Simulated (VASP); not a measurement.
Energy against volume of YN (rock salt). All values below come from vdW-DF2, VASP's PBE PAW potentials (set 64) (plane waves; VASP).

```
V (Å³/atom)  E (eV/atom)
-----------  -----------
14.536          -6.97257
14.999          -6.99479
15.463          -7.00187
15.927          -6.99603
16.391          -6.97913
```

Q: Fit a third-order Birch-Murnaghan equation of state.

A: 
```json
{
  "volume_per_atom": "15.47 Å³/atom",
  "bulk_modulus": "148 GPa",
  "pressure_derivative_of_the_bulk_modulus": "4.23",
  "lattice_constant_a": "4.984 Å"
}
```

Measured: a 4.877 Å (computed value off by +2.2 %), as given by G. Soto et al., Computational Materials Science (2007), arXiv:cond-mat/0703568. The calculation is for a static lattice, while the measured a holds thermal and zero-point effects, which are part of the difference.

The compound is YN in the rock salt structure. It was relaxed first, which changed the volume by +7 %.
